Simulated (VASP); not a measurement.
**Ba2LuNbO6: single point with PBE**

Ba2LuNbO6:

```
CELL_PARAMETERS angstrom
0.00000 4.20116 4.20116
4.20116 0.00000 4.20116
4.20116 4.20116 0.00000
ATOMIC_POSITIONS crystal
Lu 0.50000 0.50000 0.50000
Ba 0.25000 0.25000 0.25000
Ba 0.75000 0.75000 0.75000
Nb 0.00000 0.00000 0.00000
O 0.24024 0.75976 0.75976
O 0.24024 0.75976 0.24024
O 0.75976 0.24024 0.24024
O 0.75976 0.75976 0.24024
O 0.24024 0.24024 0.75976
O 0.75976 0.24024 0.75976
```

The cell comes from a database or a generator and needn't be the stable form of this composition.

* Program: VASP 6.6.1
* Task: single point
* Functional: PBE
* Potentials or basis: VASP PAW PBE potentials, release 64 (Lu, Ba_sv, Nb_sv, O)
* Cutoff: 520 eV
* k mesh: 6 × 6 × 6
* Occupations: gaussian, width 0.05 eV
* Spin: no spin polarisation

```
Pressure               : 2.5 GPa
Largest force          : 0.684 eV/Å
Band gap on the k mesh : 2.88 eV, direct
```

Forces on the atoms (eV/Å):
```
Lu   0.000  0.000  0.000
Ba   0.000  0.000  0.000
Ba   0.000  0.000  0.000
Nb   0.000  0.000  0.000
O    0.684  0.000  0.000
O    0.000 -0.684  0.000
O   -0.684  0.000  0.000
O    0.000  0.000  0.684
O    0.000  0.000 -0.684
O    0.000  0.684  0.000
```

Levels at points of the mesh, in eV from the valence-band top:
```tsv
k point	band 45	band 46	band 47	band 48	band 49	band 50
(0.00, 0.00, 0.00)	0.00	0.00	0.00	2.88	2.88	2.88
(0.50, 0.00, 0.00)	-0.44	-0.44	-0.30	3.75	3.75	3.79
(0.50, 0.50, 0.00)	-0.21	-0.21	-0.14	2.96	4.21	4.21
```

It took 3.1 min on 1 thread of Intel(R) Xeon(R) 6975P-C (Granite Rapids) (shared host), peak memory 0.42 GiB.

Caveat: spin-orbit coupling is left out, which moves the levels of the heavy elements. A k mesh can miss the band edges.
